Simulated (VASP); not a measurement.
# VW (Cmmm) in VASP: a series of runs

VW is run at these levels: PBEsol; tasks: single point.

Everything below comes from runs of VASP 6.6.1. Logs are shortened: lines on timing, memory, paths and dates and some standing lists are left out, and cuts for length are marked.

**1. The cell of the first run**

It takes space group Cmmm (No. 65, orthorhombic). The conventional cell has a = 3.090 Å, b = 4.439 Å, c = 4.271 Å, α = 90.00°, β = 90.00°, γ = 90.00°. Within 3.5 Å of V (site symmetry mmm) lie 8 W at 2.64 to 3.08 Å and 6 V at 2.70 to 3.09 Å. Within 3.5 Å of W (site symmetry mmm) lie 8 V at 2.64 to 3.08 Å and 6 W at 2.70 to 3.09 Å.

**2. Single point, PBEsol, collinear spin, ferromagnetic start**

File INCAR:

```
PREC     = Accurate       # precision mode
ENCUT    = 520            # plane-wave cutoff, eV
EDIFF    = 1E-6           # SCF threshold, eV
ISMEAR   = -1             # smearing method
SIGMA    = 0.03           # smearing width, eV
LREAL    = False          # projectors in reciprocal space
LASPH    = True           # aspherical terms in the spheres
NELM     = 150            # most SCF steps
ALGO     = Normal         # electronic algorithm
ISIF     = 2              # what is computed and relaxed
LWAVE    = False          # write WAVECAR
LCHARG   = False          # write CHGCAR
ISPIN    = 2              # spin polarisation
MAGMOM   = 0.5 0.5        # initial moments
LORBIT   = 11             # projections on sites
NUPDOWN  = 1.0            # fixed moment
LMAXMIX  = 4              # l up to which the mixer works
GGA      = PS             # functional
NBANDS   = 24             # bands
```

File KPOINTS:

```
regular mesh
0
Gamma
  11 11 7
```

File POSCAR:

```
VW
1.0
    1.5450453300     -2.2194217362      0.0000000000
    1.5450453300      2.2194217362      0.0000000000
    0.0000000000      0.0000000000      4.2714039101
V W
1 1
Direct
    0.0000000000      0.0000000000      0.0000000000
    0.5000000000      0.5000000000      0.5000000000
```

Potentials or basis: VASP PAW PBE potentials, release 64 (V_sv, W_sv).

Launch:

```console
$ cat potpaw_PBE.64/V_sv/POTCAR potpaw_PBE.64/W_sv/POTCAR > POTCAR
$ mpirun -np 1 vasp_std > vasp.out
```

OUTCAR:

```text
PREC = Accurate
   ENCUT = 520
   EDIFF = 1E-6
   ISMEAR = -1
   LREAL = False
   LASPH = True
   NELM = 150
   ISIF = 2
   ISPIN = 2
   LORBIT = 11
   NUPDOWN = 1.0
   GGA = PS

 ion  position               nearest neighbor table
   1  0.000  0.000  0.000-   2 2.64   2 2.64   2 2.64   2 2.64   2 3.08   2 3.08   2 3.08   2 3.08

   2  0.500  0.500  0.500-   1 2.64   1 2.64   1 2.64   1 2.64   1 3.08   1 3.08   1 3.08   1 3.08

  LATTYP: Found a base centered orthorhombic cell.
 ALAT       =     3.0900906600
 B/A-ratio  =     1.4364767772
 C/A-ratio  =     1.3822908063

  Lattice vectors:

 A1 = (   1.5450453300,  -2.2194217362,   0.0000000000)
 A2 = (   1.5450453300,   2.2194217362,   0.0000000000)
 A3 = (   0.0000000000,   0.0000000000,   4.2714039101)

Analysis of symmetry for initial positions (statically):
=====================================================================
 Subroutine PRICEL returns:
 Original cell was already a primitive cell.

 Routine SETGRP: Setting up the symmetry group for a
 base centered orthorhombic supercell.

 Subroutine GETGRP returns: Found  8 space group operations
 (whereof  8 operations were pure point group operations)
 out of a pool of  8 trial point group operations.

The static configuration has the point symmetry D_2h.

Analysis of symmetry for dynamics (positions and initial velocities):
=====================================================================
 Subroutine PRICEL returns:
 Original cell was already a primitive cell.

 Routine SETGRP: Setting up the symmetry group for a
 base centered orthorhombic supercell.

 Subroutine GETGRP returns: Found  8 space group operations
 (whereof  8 operations were pure point group operations)
 out of a pool of  8 trial point group operations.

The dynamic configuration has the point symmetry D_2h.

Analysis of structural, dynamic, and magnetic symmetry:
=====================================================================
 Subroutine PRICEL returns:
 Original cell was already a primitive cell.

 Routine SETGRP: Setting up the symmetry group for a
 base centered orthorhombic supercell.

 Subroutine GETGRP returns: Found  8 space group operations
 (whereof  8 operations were pure point group operations)
 out of a pool of  8 trial point group operations.

The overall configuration has the point symmetry D_2h.

 Subroutine INISYM returns: Found  8 space group operations
 (whereof  8 operations are pure point group operations),
 and found     1 'primitive' translations

----------------------------------------------------------------------------------------

                                     Primitive cell

  volume of cell :      29.2942

  direct lattice vectors                    reciprocal lattice vectors
     1.545045330 -2.219421736  0.000000000     0.323615101 -0.225283907  0.000000000
     1.545045330  2.219421736  0.000000000     0.323615101  0.225283907  0.000000000
     0.000000000  0.000000000  4.271403910     0.000000000  0.000000000  0.234115064

  length of vectors
     2.704255520  2.704255520  4.271403910     0.394308981  0.394308981  0.234115064

  position of ions in fractional coordinates (direct lattice)
     0.000000000  0.000000000  0.000000000
     0.500000000  0.500000000  0.500000000

  ion indices of the primitive-cell ions
   primitive index   ion index
                 1           1
                 2           2

----------------------------------------------------------------------------------------

 KPOINTS: regular mesh

Automatic generation of k-mesh.
 Grid dimensions read from file:
 generate k-points for:   11   11    7

 Generating k-lattice:

  Cartesian coordinates                     Fractional coordinates (reciprocal lattice)
     0.029419555 -0.020480355  0.000000000     0.090909091 -0.000000000  0.000000000
     0.029419555  0.020480355  0.000000000    -0.000000000  0.090909091  0.000000000
     0.000000000  0.000000000  0.033445009     0.000000000  0.000000000  0.142857143

  Length of vectors
     0.035846271  0.035846271  0.033445009

  Shift w.r.t. Gamma in fractional coordinates (k-lattice)
     0.000000000  0.000000000  0.000000000

 Subroutine IBZKPT returns following result:
 ===========================================

 Found    144 irreducible k-points:

 Following reciprocal coordinates:
            Coordinates               Weight
  0.000000  0.000000  0.000000      1.000000
  0.090909  0.000000  0.000000      4.000000
  0.181818  0.000000  0.000000      4.000000
  0.272727  0.000000  0.000000      4.000000
  0.363636  0.000000  0.000000      4.000000
  0.454545  0.000000  0.000000      4.000000
[... 16 lines left out ...]
 -0.272727  0.181818  0.000000      4.000000
 -0.181818  0.181818  0.000000      2.000000
 [... further k-points ...]
   k-points           NKPTS =    144   k-points in BZ     NKDIM =    144   number of bands    NBANDS=     24
   number of dos      NEDOS =    301   number of ions     NIONS =      2
   total plane-waves  NPLWV =  12800
   dimension x,y,z NGX =    20 NGY =   20 NGZ =   32
   dimension x,y,z NGXF=    40 NGYF=   40 NGZF=   64
   ions per type =               1   1
   NGX,Y,Z   is equivalent  to a cutoff of  12.30, 12.30, 12.45 a.u.
   NGXF,Y,Z  is equivalent  to a cutoff of  24.59, 24.59, 24.91 a.u.
 SYSTEM =  unknown system
   PREC   = accura    normal or accurate (medium, high low for compatibility)
   ISTART =      0    job   : 0-new  1-cont  2-samecut
   ICHARG =      2    charge: 1-file 2-atom 10-const
   ISPIN  =      2    spin polarized calculation?
   LNONCOLLINEAR =      F non collinear calculations
   LSORBIT =      F    spin-orbit coupling
   LASPH  =      T    aspherical Exc in radial PAW
   ENCUT  =  520.0 eV  38.22 Ry    6.18 a.u.   5.03  5.03  7.94*2*pi/ulx,y,z
   NELM   =    150;   NELMIN=  2; NELMDL= -5     # of ELM steps
   EDIFF  = 0.1E-05   stopping-criterion for ELM
   LREAL  =      F    real-space projection
[... 7 lines left out ...]
   TEBEG  =    0.0;   TEEND  =   0.0 temperature during run
   PSTRESS=    0.0 pullay stress
   NELECT =      27.0000    total number of electrons
   NUPDOWN=       1.0000    fix difference up-down
   EMIN   =  10.00;   EMAX   =-10.00  energy-range for DOS
   EFERMI =   0.00;   METHOD = LEGACY
   ISMEAR =    -1;   SIGMA  =   0.03  broadening in eV -4-tet -1-fermi 0-gaus
   EFERMI_NEDOS =   21; number of points for ismear=-14 and -15
   IALGO  =     38    algorithm
   IMIX   =      4    mixing-type and parameters
     AMIX     =   0.40;   BMIX     =  1.00
     AMIX_MAG =   1.60;   BMIX_MAG =  1.00
  volume/ion in A,a.u.               =      14.65        98.84
  Fermi-wavevector in a.u.,A,eV,Ry     =   1.593195  3.010701 34.535251  2.538269
  Thomas-Fermi vector in A             =   2.691462
   LORBIT       =     11    0 simple, 1 ext, 2 COOP (PROOUT), +10 PAW based schemes
   GGA     = PS    functional components
   LHFCALC =     F    Hartree Fock is set to
   AEXX    =    0.0000 exact exchange contribution
   IVDW    =     0    specifies the selected vdW correction
   LEPSILON=     F    determine dielectric tensor
   LRPA    =     F    only Hartree local field effects (RPA)
 spin polarized calculation
  energy-cutoff  :      520.00
  volume of cell :       29.29
 maximum number of plane-waves:       805
   NGX = 11   NGY = 11   NGZ = 15

 number of electron      26.9999981 magnetization       0.9999998

 Free energy of the ion-electron system (eV)
  ---------------------------------------------------
  ext. energy  EPLUGINS =         0.00000000
  ---------------------------------------------------
  free energy    TOTEN  =       -23.35348192 eV

  energy without entropy =      -23.34674634  energy(sigma->0) =      -23.35011413

 E-fermi :  10.0120     XC(G=0): -13.4298

 val. band max:       10.8629314917   @ k =   0.2727   0.0909   0.0000
 cond. band min:      10.0131678924   @ k =  -0.2727   0.0909   0.1429
 fundamental gap:     -0.8497635993
 Fermi energy:        10.8663841161

 spin component 1

 k-point     1 :       0.0000    0.0000    0.0000
  band No.  band energies     occupation
      1     -63.1335      1.00000
      2     -53.6671      1.00000
      3     -28.0822      1.00000
      4     -27.4957      1.00000
      5     -27.3486      1.00000
      6     -26.9061      1.00000
[... 16 lines left out ...]
     23      27.4362      0.00000
     24      27.4521      0.00000

 k-point     2 :       0.0909    0.0000    0.0000
  band No.  band energies     occupation
      1     -63.1269      1.00000
      2     -53.6621      1.00000
      3     -28.0532      1.00000
      4     -27.5141      1.00000
      5     -27.3678      1.00000
      6     -26.9221      1.00000
[... 16 lines left out ...]
     23      27.0581      0.00000
     24      27.6154      0.00000
[... 565 lines left out ...]
     23      26.5354      0.00000
     24      26.9776      0.00000

 k-point    24 :      -0.1818    0.1818    0.0000
  band No.  band energies     occupation
      1     -63.0927      1.00000
      2     -53.6360      1.00000
      3     -27.9938      1.00000
      4     -27.5763      1.00000
      5     -27.5178      1.00000
      6     -27.0958      1.00000
[... 16 lines left out ...]
     23      25.9606      0.00000
     24      27.5637      0.00000

 [... further k-points ...]

 spin component 2

 k-point     1 :       0.0000    0.0000    0.0000
  band No.  band energies     occupation
      1     -63.0923      1.00000
      2     -53.0253      1.00000
      3     -27.7945      1.00000
      4     -27.0383      1.00000
      5     -26.6667      1.00000
      6     -26.6589      1.00000
[... 16 lines left out ...]
     23      27.6916      0.00000
     24      27.7902      0.00000

 k-point     2 :       0.0909    0.0000    0.0000
  band No.  band energies     occupation
      1     -63.0858      1.00000
      2     -53.0203      1.00000
      3     -27.7649      1.00000
      4     -27.0694      1.00000
      5     -26.7205      1.00000
      6     -26.6877      1.00000
[... 16 lines left out ...]
     23      27.4139      0.00000
     24      27.8687      0.00000
[... 565 lines left out ...]
     23      26.8763      0.00000
     24      27.2309      0.00000

 k-point    24 :      -0.1818    0.1818    0.0000
  band No.  band energies     occupation
      1     -63.0517      1.00000
      2     -52.9944      1.00000
      3     -27.6989      1.00000
      4     -27.1676      1.00000
      5     -27.0627      1.00000
      6     -26.8120      1.00000
[... 16 lines left out ...]
     23      26.2613      0.00000
     24      27.8247      0.00000

 [... further k-points ...]
[... 5 lines left out ...]
  --------------------------------------------------------------------------------------
  -------------------------------------------------------------------------------------
  Total       -0.4031265     -0.6010533     -0.1422018      0.0000000      0.0000000      0.0000000
  in kB      -22.0480551    -32.8731911     -7.7773925      0.0000000      0.0000000      0.0000000
  external PRESSURE =     -20.8995462 kB  Pullay stress =       0.0000000 kB

 VOLUME and BASIS-vectors are now :
 -----------------------------------------------------------------------------
  energy-cutoff  :      520.00
  volume of cell :       29.29
      direct lattice vectors                 reciprocal lattice vectors
     1.545045330 -2.219421736  0.000000000     0.323615101 -0.225283907  0.000000000
     1.545045330  2.219421736  0.000000000     0.323615101  0.225283907  0.000000000
     0.000000000  0.000000000  4.271403910     0.000000000  0.000000000  0.234115064

 POSITION                                       TOTAL-FORCE (eV/Angst)
 -----------------------------------------------------------------------------------
      0.00000      0.00000      0.00000         0.000000     -0.000000      0.000000
      1.54505      0.00000      2.13570        -0.000000      0.000000      0.000000
 -----------------------------------------------------------------------------------
    total drift:                                0.000000      0.000000      0.000000

  FREE ENERGIE OF THE ION-ELECTRON SYSTEM (eV)
  ---------------------------------------------------
  free  energy   TOTEN  =       -23.3534819197 eV

  energy  without entropy=      -23.3467463355  energy(sigma->0) =      -23.35011413

 total charge

# of ion       s       p       d       tot
------------------------------------------
    1        2.318   6.247   3.064  11.629
    2        2.432   6.311   3.426  12.170
--------------------------------------------------
tot          4.751  12.558   6.490  23.799

 magnetization (x)

# of ion       s       p       d       tot
------------------------------------------
    1        0.011   0.039   0.657   0.707
    2       -0.001   0.041   0.066   0.106
--------------------------------------------------
tot          0.010   0.080   0.722   0.812
```

It took 4.2 min on 1 thread of AMD EPYC 7R13, shared host; peak memory 0.27 GiB.

Results:

- Free energy: -23.3535 eV
- Pressure: -2.1 GPa
- Net moment: 1.00 μB per cell
- Site moments: V +0.71; W +0.11 μB
- Valence electrons inside the program's atomic spheres: V 11.63; W 12.17

Caveat: the PAW data sets were made with another functional, which shifts forces and pressure a little; spin-orbit coupling is left out, which moves the levels of the heavy elements; the total moment is fixed, so each spin has its own Fermi level and the state may be an excited one.

**3. Single point, PBEsol, collinear spin, ferromagnetic start**

File INCAR:

```
SYSTEM = VW
PREC     = Accurate       ! precision mode
ENCUT    = 520            ! plane-wave cutoff, eV
EDIFF    = 1E-6           ! SCF threshold, eV
ISMEAR   = -1             ! smearing method
SIGMA    = 0.03           ! smearing width, eV
LREAL    = .False.        ! projectors in reciprocal space
LASPH    = .True.         ! aspherical terms in the spheres
NELM     = 150            ! most SCF steps
ALGO     = Normal         ! electronic algorithm
ISIF     = 2              ! what is computed and relaxed
LWAVE    = .False.        ! write WAVECAR
LCHARG   = .False.        ! write CHGCAR
ISPIN    = 2              ! spin polarisation
MAGMOM   = 0.8 0.8        ! initial moments
LORBIT   = 11             ! projections on sites
NUPDOWN  = 1.6            ! fixed moment
LMAXMIX  = 4              ! l up to which the mixer works
GGA      = PS             ! functional
NBANDS   = 24             ! bands
```

File KPOINTS:

```
regular mesh
0
Gamma
  11 11 7
  0 0 0
```

POSCAR is that of step 2.

Potentials or basis: VASP PAW PBE potentials, release 64 (V_sv, W_sv).

Launch:

```console
$ cat potpaw_PBE.64/V_sv/POTCAR potpaw_PBE.64/W_sv/POTCAR > POTCAR
$ mpirun -np 1 vasp_std > vasp.out
```

Run time: 4.4 min. Hardware: 1 thread of AMD EPYC 7R13, shared host; peak memory 0.27 GiB.

The run converged. Its results:

```yaml
Free_energy: -23.0424 eV
Pressure: 1.0 GPa
Net_moment: 1.60 μB per cell
Site_moments: V +1.13; W +0.19 μB
Valence_electrons_inside_the_program's_atomic_spheres: V 11.63; W 12.18
```

Stress tensor (GPa, compression positive):
```
 1.06  0.00  0.00
 0.00 -1.21  0.00
 0.00  0.00  3.00
```

Caveat: the PAW data sets were made with another functional, which shifts forces and pressure a little; spin-orbit coupling is left out, which moves the levels of the heavy elements; the total moment is fixed, so each spin has its own Fermi level and the state may be an excited one.

**4. Single point, PBEsol, collinear spin, ferromagnetic start**

File INCAR:

```
  PREC = Accurate
  ENCUT = 520
  EDIFF = 1E-6
  ISMEAR = -1
  SIGMA = 0.03
  LREAL = False
  LASPH = True
  NELM = 150
  ALGO = Normal
  ISIF = 2
  LWAVE = False
  LCHARG = False
  ISPIN = 2
  MAGMOM = 0.8 0.8
  LORBIT = 11
  NUPDOWN = 1.6
  LMAXMIX = 4
  GGA = PS
  NBANDS = 24
```

File KPOINTS:

```
Automatic mesh
0
Gamma
  11 11 7
```

POSCAR is that of step 3.

Launch:

```console
$ cat potpaw_PBE.64/V_sv/POTCAR potpaw_PBE.64/W_sv/POTCAR > POTCAR
$ mpirun -np 1 vasp_std > vasp.out
```

Run time: 4.8 min. Hardware: 1 thread of AMD EPYC 7R13, shared host; peak memory 0.27 GiB.

It converged, with:

- Free energy: -23.0424 eV
- Pressure: 1.0 GPa
- Net moment: 1.60 μB per cell
- Site moments: V +1.13; W +0.19 μB
- Valence electrons inside the program's atomic spheres: V 11.63; W 12.18

Stress tensor (GPa, compression positive):
```
 1.06  0.00  0.00
 0.00 -1.21  0.00
 0.00  0.00  3.00
```

Caveat: the PAW data sets were made with another functional, which shifts forces and pressure a little; spin-orbit coupling is left out, which moves the levels of the heavy elements; the total moment is fixed, so each spin has its own Fermi level and the state may be an excited one.
